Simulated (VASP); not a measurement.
# LaAl2BRu2 (P4/mmm) in VASP: single point with r2SCAN

Aim: the single point of LaAl2BRu2 with r2SCAN.

All numbers are computed with VASP 6.6.1; they aren't measurements. Logs are shortened: lines on timing, memory, paths and dates and some standing lists are left out, and cuts for length are marked.

### Step 1. The cell of the first run

Symmetry: P4/mmm, No. 123, tetragonal system. The conventional cell has a = 4.176 Å, b = 4.176 Å, c = 5.586 Å, α = 90.00°, β = 90.00°, γ = 90.00°. Within 3.7 Å of La (site symmetry 4/mmm) lie 2 B at 2.79 Å and 8 Al at 3.26 Å and 8 Ru at 3.49 Å. Within 2.8 Å of B (site symmetry 4/mmm) lie 4 Ru at 2.09 Å and 2 La at 2.79 Å. Within 3.3 Å of Al (site symmetry 4mm) lie 4 Ru at 2.52 Å and 2 Al at 2.75 to 2.83 Å and 4 La at 3.26 Å and 4 B at 3.27 Å. Within 2.8 Å of Ru (site symmetry mmm) lie 2 B at 2.09 Å and 4 Al at 2.52 Å.

### Step 2. Single point, r2SCAN

POSCAR

```
LaAl2BRu2
1.0
    4.1758444362      0.0000000000      0.0000000000
    0.0000000000      4.1758444362      0.0000000000
    0.0000000000      0.0000000000      5.5862604283
La B Al Ru
1 1 2 2
Direct
    0.0000000000      0.0000000000      0.5000000000
    0.0000000000      0.0000000000      0.0000000000
    0.5000000000      0.5000000000      0.2535329497
    0.5000000000      0.5000000000      0.7464670503
    0.0000000000      0.5000000000      0.0000000000
    0.5000000000      0.0000000000      0.0000000000
```

INCAR.step1

```
SYSTEM = LaAl2BRu2
PREC = Accurate ; ENCUT = 620
ISMEAR = -1 ; SIGMA = 0.1
LREAL = .False. ; LASPH = .True.
NELM = 200 ; NBANDS = 35
GGA = PE ; ALGO = Normal
EDIFF = 1E-5 ; LWAVE = .True.
LCHARG = .False. ; GGA_COMPAT = .False.
LMAXMIX = 6
```

INCAR.step2

```
SYSTEM = LaAl2BRu2
PREC = Accurate ; ENCUT = 620
EDIFF = 1E-6 ; ISMEAR = -1
SIGMA = 0.1 ; LREAL = .False.
LASPH = .True. ; NELM = 200
ALGO = Normal ; ISIF = 2
LWAVE = .False. ; LCHARG = .False.
METAGGA = R2SCAN ; LMIXTAU = .True.
NBANDS = 35 ; ISTART = 1
GGA_COMPAT = .False. ; LMAXMIX = 6
```

KPOINTS

```
Automatic mesh
0
Gamma
  7 7 6
  0 0 0
```

Potentials or basis: VASP PAW PBE potentials, release 64 (La, B, Al, Ru_sv).

The run is started by

```sh
$ cat potpaw_PBE.64/La/POTCAR potpaw_PBE.64/B/POTCAR potpaw_PBE.64/Al/POTCAR potpaw_PBE.64/Ru_sv/POTCAR > POTCAR
$ cp INCAR.step1 INCAR
$ mpirun -np 1 vasp_std > vasp.out
$ cp INCAR.step2 INCAR
$ mpirun -np 1 vasp_std > vasp.out
```

OUTCAR:

```text
SYSTEM = LaAl2BRu2
   PREC = Accurate
   ENCUT = 620
   EDIFF = 1E-6
   ISMEAR = -1
   LREAL = .False.
   LASPH = .True.
   NELM = 200
   ISIF = 2
   METAGGA = R2SCAN
   ISTART = 1

 ion  position               nearest neighbor table
   1  0.000  0.000  0.500-   2 2.79   2 2.79   4 3.26   3 3.26   3 3.26   4 3.26   3 3.26   4 3.26
                             3 3.26   4 3.26
   2  0.000  0.000  0.000-   5 2.09   6 2.09   5 2.09   6 2.09   1 2.79   1 2.79
   3  0.500  0.500  0.254-   5 2.52   6 2.52   6 2.52   5 2.52   4 2.75   4 2.83   1 3.26   1 3.26
                             1 3.26   1 3.26
   4  0.500  0.500  0.746-   5 2.52   6 2.52   6 2.52   5 2.52   3 2.75   3 2.83   1 3.26   1 3.26
                             1 3.26   1 3.26
   5  0.000  0.500  0.000-   2 2.09   2 2.09   4 2.52   3 2.52   3 2.52   4 2.52
   6  0.500  0.000  0.000-   2 2.09   2 2.09   4 2.52   3 2.52   4 2.52   3 2.52

  LATTYP: Found a simple tetragonal cell.
 ALAT       =     4.1758444362
 C/A-ratio  =     1.3377558752

  Lattice vectors:

 A1 = (   4.1758444362,   0.0000000000,   0.0000000000)
 A2 = (   0.0000000000,   4.1758444362,   0.0000000000)
 A3 = (   0.0000000000,   0.0000000000,   5.5862604283)

Analysis of symmetry for initial positions (statically):
=====================================================================
 Subroutine PRICEL returns:
 Original cell was already a primitive cell.

 Routine SETGRP: Setting up the symmetry group for a
 simple tetragonal supercell.

 Subroutine GETGRP returns: Found 16 space group operations
 (whereof 16 operations were pure point group operations)
 out of a pool of 16 trial point group operations.

The static configuration has the point symmetry D_4h.

Analysis of symmetry for dynamics (positions and initial velocities):
=====================================================================
 Subroutine PRICEL returns:
 Original cell was already a primitive cell.

 Routine SETGRP: Setting up the symmetry group for a
 simple tetragonal supercell.

 Subroutine GETGRP returns: Found 16 space group operations
 (whereof 16 operations were pure point group operations)
 out of a pool of 16 trial point group operations.

The dynamic configuration has the point symmetry D_4h.

 Subroutine INISYM returns: Found 16 space group operations
 (whereof 16 operations are pure point group operations),
 and found     1 'primitive' translations

----------------------------------------------------------------------------------------

                                     Primitive cell

  volume of cell :      97.4114

  direct lattice vectors                    reciprocal lattice vectors
     4.175844436  0.000000000  0.000000000     0.239472522  0.000000000  0.000000000
     0.000000000  4.175844436  0.000000000     0.000000000  0.239472522  0.000000000
     0.000000000  0.000000000  5.586260428     0.000000000  0.000000000  0.179010630

  length of vectors
     4.175844436  4.175844436  5.586260428     0.239472522  0.239472522  0.179010630

  position of ions in fractional coordinates (direct lattice)
     0.000000000  0.000000000  0.500000000
     0.000000000  0.000000000  0.000000000
     0.500000000  0.500000000  0.253532950
     0.500000000  0.500000000  0.746467050
     0.000000000  0.500000000  0.000000000
     0.500000000  0.000000000  0.000000000

  ion indices of the primitive-cell ions
   primitive index   ion index
                 1           1
                 2           2
                 3           3
                 4           4
                 5           5
                 6           6

----------------------------------------------------------------------------------------

 KPOINTS: Automatic mesh

Automatic generation of k-mesh.
 Grid dimensions read from file:
 generate k-points for:    7    7    6

 Generating k-lattice:

  Cartesian coordinates                     Fractional coordinates (reciprocal lattice)
     0.034210360  0.000000000  0.000000000     0.142857143  0.000000000  0.000000000
     0.000000000  0.034210360  0.000000000     0.000000000  0.142857143  0.000000000
     0.000000000  0.000000000  0.029835105     0.000000000  0.000000000  0.166666667

  Length of vectors
     0.034210360  0.034210360  0.029835105

  Shift w.r.t. Gamma in fractional coordinates (k-lattice)
     0.000000000  0.000000000  0.000000000

 Subroutine IBZKPT returns following result:
 ===========================================

 Found     40 irreducible k-points:

 Following reciprocal coordinates:
            Coordinates               Weight
  0.000000  0.000000  0.000000      1.000000
  0.142857  0.000000  0.000000      4.000000
  0.285714  0.000000  0.000000      4.000000
  0.428571  0.000000  0.000000      4.000000
  0.142857  0.142857  0.000000      4.000000
  0.285714  0.142857  0.000000      8.000000
[... 16 lines left out ...]
  0.285714  0.000000  0.333333      8.000000
  0.428571  0.000000  0.333333      8.000000
 [... further k-points ...]
   k-points           NKPTS =     40   k-points in BZ     NKDIM =     40   number of bands    NBANDS=     35
   number of dos      NEDOS =    301   number of ions     NIONS =      6
   total plane-waves  NPLWV =  62208
   dimension x,y,z NGX =    36 NGY =   36 NGZ =   48
   dimension x,y,z NGXF=    72 NGYF=   72 NGZF=   96
   ions per type =               1   1   2   2
   NGX,Y,Z   is equivalent  to a cutoff of  14.33, 14.33, 14.28 a.u.
   NGXF,Y,Z  is equivalent  to a cutoff of  28.66, 28.66, 28.57 a.u.
 SYSTEM =  LaAl2BRu2
   PREC   = accura    normal or accurate (medium, high low for compatibility)
   ISTART =      1    job   : 0-new  1-cont  2-samecut
   ICHARG =      0    charge: 1-file 2-atom 10-const
   ISPIN  =      1    spin polarized calculation?
   LNONCOLLINEAR =      F non collinear calculations
   LSORBIT =      F    spin-orbit coupling
   LASPH  =      T    aspherical Exc in radial PAW
   ENCUT  =  620.0 eV  45.57 Ry    6.75 a.u.   8.48  8.48 11.34*2*pi/ulx,y,z
   NELM   =    200;   NELMIN=  2; NELMDL=  0     # of ELM steps
   EDIFF  = 0.1E-05   stopping-criterion for ELM
   LREAL  =      F    real-space projection
   EDIFFG = 0.1E-04   stopping-criterion for IOM
   NSW    =      0    number of steps for IOM
   IBRION =     -1    ionic relax: 0-MD 1-quasi-New 2-CG
   NFREE  =      0    steps in history (QN), initial steepest desc. (CG)
   ISIF   =      2    stress and relaxation
   ISYM   =      2    0-nonsym 1-usesym 2-fastsym
   POTIM  = 0.5000    time-step for ionic-motion
   TEBEG  =    0.0;   TEEND  =   0.0 temperature during run
   PSTRESS=    0.0 pullay stress
   NELECT =      52.0000    total number of electrons
   NUPDOWN=      -1.0000    fix difference up-down
   EMIN   =  10.00;   EMAX   =-10.00  energy-range for DOS
   EFERMI =   0.00;   METHOD = LEGACY
   ISMEAR =    -1;   SIGMA  =   0.10  broadening in eV -4-tet -1-fermi 0-gaus
   EFERMI_NEDOS =   21; number of points for ismear=-14 and -15
   IALGO  =     38    algorithm
   IMIX   =      4    mixing-type and parameters
     AMIX     =   0.40;   BMIX     =  1.00
     AMIX_MAG =   1.60;   BMIX_MAG =  1.00
  volume/ion in A,a.u.               =      16.24       109.56
  Fermi-wavevector in a.u.,A,eV,Ry     =   1.328024  2.509602 23.995894  1.763648
  Thomas-Fermi vector in A             =   2.457293
   LORBIT       =      0    0 simple, 1 ext, 2 COOP (PROOUT), +10 PAW based schemes
   METAGGA = R2SCAN    functional components
   LHFCALC =     F    Hartree Fock is set to
   AEXX    =    0.0000 exact exchange contribution
   IVDW    =     0    specifies the selected vdW correction
   LEPSILON=     F    determine dielectric tensor
   LRPA    =     F    only Hartree local field effects (RPA)
 non-spin polarized calculation
  energy-cutoff  :      620.00
  volume of cell :       97.41
 maximum number of plane-waves:      3430
 NGX is ok and might be reduce to    36
   NGX = 17   NGY = 17   NGZ = 23

 number of electron      51.9999985 magnetization

 Free energy of the ion-electron system (eV)
  ---------------------------------------------------
  ext. energy  EPLUGINS =         0.00000000
  ---------------------------------------------------
  free energy    TOTEN  =      -105.63711902 eV

  energy without entropy =     -105.57297567  energy(sigma->0) =     -105.60504734

 E-fermi :  10.0696     XC(G=0): -12.3269

 val. band max:       10.0454691109   @ k =   0.4286   0.0000   0.0000
 cond. band min:      10.1138768810   @ k =   0.4286   0.4286   0.5000
 fundamental gap:      0.0684077702
 Fermi energy:        10.0696175419

 k-point     1 :       0.0000    0.0000    0.0000
  band No.  band energies     occupation
      1     -64.4725      2.00000
      2     -64.4296      2.00000
      3     -33.9865      2.00000
      4     -33.9865      2.00000
      5     -33.6947      2.00000
      6     -33.6947      2.00000
[... 27 lines left out ...]
     34      13.3846      0.00000
     35      13.3846      0.00000

 k-point     2 :       0.1429    0.0000    0.0000
  band No.  band energies     occupation
      1     -64.4703      2.00000
      2     -64.4317      2.00000
      3     -33.9777      2.00000
      4     -33.9775      2.00000
      5     -33.7048      2.00000
      6     -33.7039      2.00000
[... 27 lines left out ...]
     34      13.2871      0.00000
     35      13.4185      0.00000

 k-point     3 :       0.2857    0.0000    0.0000
  band No.  band energies     occupation
      1     -64.4644      2.00000
      2     -64.4377      2.00000
      3     -33.9550      2.00000
      4     -33.9548      2.00000
      5     -33.7302      2.00000
      6     -33.7271      2.00000
[... 27 lines left out ...]
     34      13.2092      0.00000
     35      13.4748      0.00000

 k-point     4 :       0.4286    0.0000    0.0000
  band No.  band energies     occupation
      1     -64.4558      2.00000
      2     -64.4463      2.00000
      3     -33.9326      2.00000
      4     -33.9323      2.00000
      5     -33.7552      2.00000
      6     -33.7499      2.00000
[... 27 lines left out ...]
     34      13.1920      0.00000
     35      13.4914      0.00000

 k-point     5 :       0.1429    0.1429    0.0000
  band No.  band energies     occupation
      1     -64.4684      2.00000
      2     -64.4337      2.00000
      3     -33.9980      2.00000
      4     -33.9417      2.00000
      5     -33.7401      2.00000
      6     -33.6853      2.00000
[... 638 lines left out ...]
 k-point    22 :       0.1429    0.0000    0.3333
  band No.  band energies     occupation
      1     -64.4703      2.00000
      2     -64.4317      2.00000
      3     -33.9777      2.00000
      4     -33.9775      2.00000
      5     -33.7048      2.00000
      6     -33.7039      2.00000
[... 27 lines left out ...]
     34      13.2386      0.00000
     35      13.2956      0.00000

 k-point    23 :       0.2857    0.0000    0.3333
  band No.  band energies     occupation
      1     -64.4644      2.00000
      2     -64.4377      2.00000
      3     -33.9550      2.00000
      4     -33.9549      2.00000
      5     -33.7302      2.00000
      6     -33.7271      2.00000
[... 27 lines left out ...]
     34      13.1946      0.00000
     35      13.2826      0.00000

 k-point    24 :       0.4286    0.0000    0.3333
  band No.  band energies     occupation
      1     -64.4558      2.00000
      2     -64.4463      2.00000
      3     -33.9326      2.00000
      4     -33.9322      2.00000
      5     -33.7552      2.00000
      6     -33.7499      2.00000
[... 27 lines left out ...]
     34      13.1838      0.00000
     35      13.2753      0.00000

 [... further k-points ...]

------------------------ aborting loop because EDIFF is reached ----------------------------------------

  FORCE on cell =-STRESS in cart. coord.  units (eV):
  Direction    XX          YY          ZZ          XY          YZ          ZX
  --------------------------------------------------------------------------------------
  -------------------------------------------------------------------------------------
  Total        2.9552024      2.9552024      2.8632943      0.0000000      0.0000000      0.0000000
  in kB       48.6057907     48.6057907     47.0941294      0.0000000      0.0000000      0.0000000
  external PRESSURE =      48.1019036 kB  Pullay stress =       0.0000000 kB

 VOLUME and BASIS-vectors are now :
 -----------------------------------------------------------------------------
  energy-cutoff  :      620.00
  volume of cell :       97.41
      direct lattice vectors                 reciprocal lattice vectors
     4.175844436  0.000000000  0.000000000     0.239472522  0.000000000  0.000000000
     0.000000000  4.175844436  0.000000000     0.000000000  0.239472522  0.000000000
     0.000000000  0.000000000  5.586260428     0.000000000  0.000000000  0.179010630

 POSITION                                       TOTAL-FORCE (eV/Angst)
 -----------------------------------------------------------------------------------
      0.00000      0.00000      2.79313         0.000000      0.000000      0.000000
      0.00000      0.00000      0.00000         0.000000      0.000000      0.000000
      2.08792      2.08792      1.41630        -0.000000      0.000000     -0.002699
      2.08792      2.08792      4.16996         0.000000     -0.000000      0.002699
      0.00000      2.08792      0.00000         0.000000      0.000000      0.000000
      2.08792      0.00000      0.00000         0.000000      0.000000      0.000000
 -----------------------------------------------------------------------------------
    total drift:                                0.000000      0.000000     -0.000000

  FREE ENERGIE OF THE ION-ELECTRON SYSTEM (eV)
  ---------------------------------------------------
  free  energy   TOTEN  =      -105.6371190154 eV

  energy  without entropy=     -105.5729756730  energy(sigma->0) =     -105.60504734
```

Wall time 16 min (1 thread of AMD EPYC 7R13 (Zen 3), shared host); peak memory 0.37 GiB.

What came out:

* Free energy: -105.6371 eV
* Pressure: 4.8 GPa
* Band gap on the k mesh: zero (bands 26 and 27 overlap by 0.44 eV)

Forces on the atoms (eV/Å):
```
La   0.000  0.000  0.000
B    0.000  0.000  0.000
Al   0.000  0.000 -0.003
Al   0.000  0.000  0.003
Ru   0.000  0.000  0.000
Ru   0.000  0.000  0.000
```

Caveat: the cell stands under pressure; the PAW data sets were made with another functional, which shifts forces and pressure a little; spin-orbit coupling is left out, which moves the levels of the heavy elements.

The gap in the log of VASP goes by the Fermi energy; the results here count the filled bands.